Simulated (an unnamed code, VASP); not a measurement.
# Cross-check of BiPO4 (P2_1/m) between VASP and the unnamed code, part 2 of 2

Wanted: the spread between two codes on one cell, functional and k mesh. The cell is taken from a series of runs on this material, whose earlier steps may have relaxed, scaled, displaced or heated it; both programs get it as it stands.

VASP 6.6.1 and the unnamed code.

So far: The starting structure; VASP: single point, PBE0.

### Step 3. The unnamed code: single point, PBE0

Level of this step: the unnamed code beside VASP: Kohn-Sham DFT, plane waves, PBE0 (unnamed code).

The unnamed code runs on its default PAW (the set named soft_2) files.

The same cell, functional, mesh and smearing now go to the unnamed code.

input.yaml reads:

```yaml
crystal:
  lattice:
    - [4.72195265, 0.0, -0.02401895]
    - [0.0, 7.198421585, 0.0]
    - [-0.4297269, 0.0, 4.71067249]
  atoms:
    - { symbol: Bi, position: [0.136147, 0.75, 0.133574] }
    - { symbol: Bi, position: [0.863853, 0.25, 0.866426] }
    - { symbol: P, position: [0.659197, 0.75, 0.654158] }
    - { symbol: P, position: [0.340803, 0.25, 0.345842] }
    - { symbol: O, position: [0.812887, 0.58181, 0.810014] }
    - { symbol: O, position: [0.30604, 0.25, 0.666885] }
    - { symbol: O, position: [0.187113, 0.08181, 0.189986] }
    - { symbol: O, position: [0.187113, 0.41819, 0.189986] }
    - { symbol: O, position: [0.812887, 0.91819, 0.810014] }
    - { symbol: O, position: [0.69396, 0.75, 0.333115] }
    - { symbol: O, position: [0.336685, 0.75, 0.682386] }
    - { symbol: O, position: [0.663315, 0.25, 0.317614] }
basis:
  ecutwfc: 420.0
  ecutrho_ratio: 4
  xc_grid: 2
  fft_grid_basis: typed
  precision: f64
kpoints:
  mp_grid: { grid: [2, 2, 2] }
hamiltonian:
  xc: pbe0
  pseudopotentials: { kind: paw }
scf:
  max_iter: 60
  occupations: { method: fermi_dirac, width: 0.01 }
output:
  forces: true
checkpoint:
  write: "../host.hyb.run"
  compress: false
  write_wavefunctions: true
  write_every: 100000
```

Started as:

```sh
$ dft run input.yaml --threads 32 --pin off --max-ram 131891MiB --backend cuda --events-out ev --progress --plain --runs-dir out
```

Numbers of over 12 decimals in the logs are rounded to 6 here.

What it wrote:

```text
Engine: dft, aarch64-unknown-linux-gnu
Pseudopotentials: kind: paw
Pseudopotential: Bi, paw, valence charge 15, recommended cutoff 420 eV (normal), Bi.paw
Pseudopotential: P, paw, valence charge 5, recommended cutoff 420 eV (normal), P.paw
Pseudopotential: O, paw, valence charge 6, recommended cutoff 420 eV (normal), O.paw
Functional definition: PBE0
  parameter a = 0.25
  parameter kappa = 0.804
  parameter beta = 0.066725
  exchange = (1 - a)*pbe_x(kappa = kappa, mu = beta*pi^2/3) + a*exact_x
  correlation = pbe_c(beta = beta)
device memory: the entry about to start is reckoned to put 6.0 GiB on a device that reports 183.5 GiB free
GPU FFT provider: cuFFT
GPU libraries: cuBLAS 13.8.1, cuFFT 12.4.0, cuSOLVER 12.3.2
Crystal: 12 atoms, lattice volume = 160.044 Å³
Basis set: ecut = 420 eV, 3109 PW (Γ), exchange–correlation on 64×100×64 points (8 copies of the dense FFT grid, shifted against one another)
Bands: 56, of which v1, the nominal top of the filled ones, is band 44 counted from 1 (43 counted from 0)
Symmetry: 4 space group operations
Space group: P21/m (ITA 11), of the structure as read, at distance tolerance 5.4e-5 Å
k-points: 8
Non-local potential: Bi, projectors of the file, l = 0: 2, l = 1: 2, l = 2: 2, l = 3: 2
Non-local potential: P, projectors of the file, l = 0: 2, l = 1: 2, l = 2: 2
Non-local potential: O, projectors of the file, l = 0: 2, l = 1: 2, l = 2: 1
PAW form: soft (Blöchl's): semilocal exchange-correlation on the pseudo side does not see the compensation charge
PAW frozen core: Bi, regenerated for the run's functional, and the local potential with it (the file was generated under x = pbe(κ = 0.804, μ = 0.219515), c = pbe(β = 0.066725))
PAW frozen core: P, regenerated for the run's functional, and the local potential with it (the file was generated under x = pbe(κ = 0.804, μ = 0.219515), c = pbe(β = 0.066725))
PAW frozen core: O, regenerated for the run's functional, and the local potential with it (the file was generated under x = pbe(κ = 0.804, μ = 0.219515), c = pbe(β = 0.066725))
PAW one-centre angular grid: Bi, 590 points (default); XC on 64 Gauss nodes
PAW one-centre angular grid: P, 110 points (default); XC on 64 Gauss nodes
PAW one-centre angular grid: O, 110 points (default); XC on 64 Gauss nodes
Initial density: superposition of atomic densities (neutral atoms: chi_scale 0, normalization atom), corrected by the library's trained network
Initial wavefunctions: pseudopotential atomic-orbital guess
GPU buffer pool allocated for 51200 grid points (all kernels)
GPU transforms: local potential and band sums: pruned to the plane-wave sphere, on 32×50×32
Functional: x = pbe(κ = 0.804, μ = 0.219515), c = pbe(β = 0.066725), warm-up for x = 0.75 pbe(κ = 0.804, μ = 0.219515) + 0.25 exact, c = pbe(β = 0.066725)
SCF iter   1: F=—  HF=-30847.022559 eV  |Δ(HF+E_count)|=         —  Δρ=2.57e-3  dr2=4.87e-3  Hψ=2137
preconditioner: auto → none  [insulator: Δε(μ)=3.858 eV  Ē_g=18.025 eV  σ=0.010 eV  W_gap=1.00  n_scr=36 (ndim 8)  ℏωp=27.5 eV  f_vac=0.085  D(μ)=0.00/eV (n_scr^D=0)]
SCF iter   2: F=-30847.027141 eV  HF=-30847.026728 eV  |Δ(HF+E_count)|=   4.17e-3  Δρ=1.33e-3  dr2=1.02e-3  Hψ=1633
SCF 1 stopped early in 2 iterations: F = -30847.027141 eV  dr2 = 1.02e-3
  greatest PAW one-centre occupation: 0.992 electrons in one spin orbital (limit 2), on the Bi atom at site 0 (counted from 0), in its partial waves of l = 2
device memory: the entry about to start is reckoned to put 6.8 GiB (of the 6.9 GiB reckoned in all, the device holds 0.1 GiB already) on a device that reports 183.4 GiB free
GPU FFT provider: cuFFT
GPU libraries: cuBLAS 13.8.1, cuFFT 12.4.0, cuSOLVER 12.3.2
Initial density: handed on by an earlier stage of this run
Initial wavefunctions: those handed on with the density
GPU buffer pool allocated for 51200 grid points (all kernels)
GPU transforms: local potential and band sums: pruned to the plane-wave sphere, on 32×50×32
Functional: x = 0.75 pbe(κ = 0.804, μ = 0.219515) + 0.25 exact, c = pbe(β = 0.066725)
Exchange kernel: α = 0.2500, full range, Wigner–Seitz truncation, v(0) = 3964.2378 eV·Å³, q-mesh 2×2×2, nearest image of the exchange supercell L = 9.44 Å, pair-density grid 24×36×24, without the augmentation charges, whose exchange is taken in its separable form by FFT convolution over the k-point mesh (sized by the pseudopotential files, 32×50×32 at the most), smooth part of the exact exchange by density-matrix con
Frozen-core exchange: fock
SCF iter   1: F=—  HF=-30848.666305 eV  |Δ(HF+E_count)|=         —  Δρ=8.41e-3  dr2=9.67e-2  Hψ=2113
preconditioner: auto → none  [insulator: Δε(μ)=5.908 eV  Ē_g=21.259 eV  σ=0.010 eV  W_gap=1.00  n_scr=36 (ndim 8)  ℏωp=27.5 eV  f_vac=0.086  D(μ)=0.00/eV (n_scr^D=0)]
SCF iter   2: F=—  HF=-30848.635898 eV  |Δ(HF+E_count)|=   3.04e-2  Δρ=4.79e-3  dr2=1.85e-2  Hψ=1510
SCF iter   3: F=—  HF=-30848.676720 eV  |Δ(HF+E_count)|=   4.08e-2  Δρ=2.42e-3  dr2=8.41e-3  Hψ=1325
iter 4 solved again at ethr=2.03e-7 eV; its pass at ethr=8.98e-6 eV (dr2=1.79e-4 eV) is discarded
SCF iter   4: F=—  HF=-30848.674025 eV  |Δ(HF+E_count)|=   2.70e-3  Δρ=3.81e-4  dr2=3.84e-4  Hψ=2006
SCF iter   5: F=—  HF=-30848.675105 eV  |Δ(HF+E_count)|=   1.08e-3  Δρ=4.29e-4  dr2=2.70e-4  Hψ=1350
SCF iter   6: F=-30848.675019 eV  HF=-30848.675028 eV  |Δ(HF+E_count)|=   7.66e-5  Δρ=1.02e-4  dr2=1.33e-5  Hψ=1051
SCF 2 stopped early in 6 iterations: F = -30848.675019 eV  dr2 = 1.33e-5
  Residual-converged pass: ⟨swp⟩=5.0  Hψ=1510  notcnv=0  max |occ|·‖R‖ = 6.6e-6 eV (tolerance 6.7e-6 eV)  dr2=1.37e-5  dr2_onsite=8.81e-7  max |Δocc| = 0.0e0
  greatest PAW one-centre occupation: 0.992 electrons in one spin orbital (limit 2), on the Bi atom at site 1 (counted from 0), in its partial waves of l = 2
hybrid outer 1: dexx = +4.927e-2 eV, tail = 1.26e-4 eV
GPU FFT provider: cuFFT
GPU libraries: cuBLAS 13.8.1, cuFFT 12.4.0, cuSOLVER 12.3.2
GPU buffer pool allocated for 51200 grid points (all kernels)
GPU transforms: local potential and band sums: pruned to the plane-wave sphere, on 32×50×32
Exchange kernel: α = 0.2500, full range, Wigner–Seitz truncation, v(0) = 3964.2378 eV·Å³, q-mesh 2×2×2, nearest image of the exchange supercell L = 9.44 Å, pair-density grid 24×36×24, without the augmentation charges, whose exchange is taken in its separable form by FFT convolution over the k-point mesh (sized by the pseudopotential files, 32×50×32 at the most), smooth part of the exact exchange by density-matrix con
Frozen-core exchange: fock
SCF iter   1: F=—  HF=-30848.674761 eV  |Δ(HF+E_count)|=         —  Δρ=7.48e-5  dr2=5.44e-6  Hψ=1066
preconditioner: auto → none  [insulator: Δε(μ)=5.874 eV  Ē_g=21.256 eV  σ=0.010 eV  W_gap=1.00  n_scr=36 (ndim 8)  ℏωp=27.5 eV  f_vac=0.091  D(μ)=0.00/eV (n_scr^D=0)]
SCF iter   2: F=—  HF=-30848.674763 eV  |Δ(HF+E_count)|=   1.17e-6  Δρ=2.34e-5  dr2=6.74e-7  Hψ=1230
SCF iter   3: F=—  HF=-30848.674765 eV  |Δ(HF+E_count)|=   1.98e-6  Δρ=2.22e-5  dr2=6.30e-7  Hψ=1448
SCF iter   4: F=—  HF=-30848.674764 eV  |Δ(HF+E_count)|=   1.67e-7  Δρ=4.61e-6  dr2=2.10e-8  Hψ=1034
SCF iter   5: F=-30848.674764 eV  HF=-30848.674764 eV  |Δ(HF+E_count)|=   2.41e-8  Δρ=2.55e-6  dr2=6.34e-9  Hψ=1362
SCF 3 converged in 5 iterations: F = -30848.674764 eV  dr2 = 6.34e-9
  Residual-converged pass: ⟨swp⟩=3.0  Hψ=1094  notcnv=0  max |occ|·‖R‖ = 1.0e-6 eV (tolerance 1.1e-6 eV)  dr2=6.31e-9  dr2_onsite=9.53e-10  max |Δocc| = 0.0e0
hybrid outer 2: dexx = +2.277e-6 eV, tail = 5.53e-8 eV, Δε = 2.21e-3 eV (about 5.83e-5 eV left of the loop's levels), ΔF = 4.78e-3 eV/Å (tail 5.25e-4)
hybrid SCF converged: 2 outer / 11 inner (+2 warm-up), last move |dexx| = 2.28e-6 eV, tail = 5.53e-8 eV
Stability not checked: this state was not tested for a lower state beside it, because the functional holds exact exchange (a hybrid, or Hartree-Fock), whose exchange loop this test does not read (fock_operator; see scf.lower_state_search)
Free energy (F): -30848.674765 eV
Frozen-core exchange: fock
Harris-Foulkes:  -30848.674765 eV  (|F-HF|=4.96e-9)
Internal energy: -30848.674765 eV  (E = F + TS)
E sigma→0 (E₀):  -30848.674765 eV
Fermi energy:    8.427614 eV
--- Per-component energies (eV) ---
  E_band       = -526.499412
  E_kinetic    = 2181.568210
  E_local      = -6279.994379  (includes V_loc(G=0)·N_el)
  E_nonlocal   = 1570.151424
  E_hartree    = 2129.873922
  E_xc         = -792.115283
  E_vxc        = -907.731477  (∫ρ·V_xc dr)
  E_exx        = -281.275571  (= α·E_x^exact, valence–valence)
  E_paw        = -23687.757363  (= ΣΔE_a)
  E_vpaw       = -787.710966  (= ΣTr[D̂ρ^β])
  E_aug_tail   = 0.018664  (compensation charges beyond the density's cutoff)
  E_ewald      = -5689.177527
  E_core_change = 0.033136  (= ΣΔE_core)
  E_smearing   = -0.000000  (= −TS)
  E_closure    = 0.000001  (closes the sum)
  Σ components = -30848.674765   (vs F -30848.674765, Δ=-3.64e-12)
--- Forces (eV/Å), atoms counted from 1 ---
  atom   1  Bi    -0.18072255     0.00000000    -0.15527012
  atom   2  Bi     0.18072255    -0.00000000     0.15527012
  atom   3  P     -0.05701008     0.00000000    -0.05421576
  atom   4  P      0.05701008    -0.00000000     0.05421576
  atom   5  O     -0.24968616     0.45696160    -0.27762621
  atom   6  O      0.04794996    -0.00000000    -0.75217042
  [... 6 more lines of this table ...]
  max |Σ_I F_I| component: 1.11e-16 eV/Å
--- Band table (eV; the first three rows and the last of 8) ---
  k-point 0: bands = ["-18.1516", "-18.0259", "-17.9406", "-17.9290", "-17.9178", "-17.9001", "-17.8992", "-17.8986", "-17.8547", "-17.8468", "-17.1895", "-16.6379", "-14.3266", "-14.3198", "-14.2326"
  k-point 1: bands = ["-18.0786", "-18.0544", "-17.9509", "-17.9214", "-17.9105", "-17.9001", "-17.8820", "-17.8769", "-17.8562", "-17.8469", "-16.8128", "-16.7995", "-14.7926", "-14.3656", "-14.2722"
  k-point 2: bands = ["-18.0661", "-18.0661", "-17.9682", "-17.9682", "-17.9001", "-17.9001", "-17.8805", "-17.8805", "-17.8505", "-17.8505", "-16.9714", "-16.9714", "-14.3035", "-14.3035", "-14.0441"
  k-point 7: bands = ["-18.1392", "-18.1392", "-17.9921", "-17.9921", "-17.8657", "-17.8657", "-17.8579", "-17.8579", "-17.8514", "-17.8514", "-16.4748", "-16.4748", "-14.7449", "-14.7449", "-14.2096"
  guard bands above this table: 6 of the run's 56 bands. The solve was not asked for them (output.publish_guard_bands: true or output.eigenvalues: true publishes all)
```

It took 2.8 s on 1 × NVIDIA GB200 with 32 threads of Arm Neoverse V2, shared host.

### Step 4. Differences

Known differences besides the potentials themselves: exact exchange at q = 0 is treated differently, which shows on coarse meshes; VASP keeps PBE cores, the unnamed code makes them for the functional; the cutoff is 420 eV in the unnamed code and 520 eV in VASP; VASP takes a coarser grid for exact exchange (PRECFOCK = Fast). Total energies have different zeros and are not compared.

Both answers:

```tsv
quantity	unnamed code	VASP	difference
gap on the k mesh (eV)	5.874	5.938	-0.064
```

Forces on 8 of the 12 atoms, those with the largest forces and the largest differences (eV/Å; atoms numbered as in POSCAR):

```tsv
atom	unnamed code x, y, z	VASP x, y, z
O5	-0.250, 0.457, -0.278	-0.316, 0.535, -0.351
O6	0.048, 0.000, -0.752	0.078, 0.000, -0.858
O7	0.250, 0.457, 0.278	0.316, 0.535, 0.351
O8	0.250, -0.457, 0.278	0.316, -0.535, 0.351
O9	-0.250, -0.457, -0.278	-0.316, -0.535, -0.351
O10	-0.048, 0.000, 0.752	-0.078, 0.000, 0.858
O11	0.777, 0.000, -0.005	0.881, 0.000, -0.018
O12	-0.777, 0.000, 0.005	-0.881, 0.000, 0.018
```

The forces differ by 56 meV/Å r.m.s., which is 14.9 % of the r.m.s. force of 0.378 eV/Å (both taken over all components). A gap on the mesh is an upper bound, since the band edges may lie between its points; neither run holds spin-orbit coupling, which can move the band edges of a compound of Bi.

### Step 5. Outcome

```json
{"r.m.s. force difference (single point, PBE0)": "15 % of the r.m.s. force", "difference in gap on the k mesh (single point, PBE0)": "-0.064 eV"}
```

What this shows: The r.m.s. force difference is 15 % of the r.m.s. force (single point, PBE0), beyond the 3 % picked in this series as the mark of a large difference. What causes the difference of the single point, PBE0 pair stays open here. How closely two codes agree says nothing of how well the functional describes the real material.

[Lines on the potential files, build, host, timing and source positions are cut from VASP's logs without a mark.]

[Logs are printed without paths, hosts, clocks, repeated set-up lines and the standing remarks that a program may print on its own settings, such as how far it seeks lower states.]

[Hosts, paths, dates, database ids (printed as entryN), source tags and the programs' standing remarks are cut or masked in the printed files.]

[VASP runs that did not converge can be left out without a line of their own.]
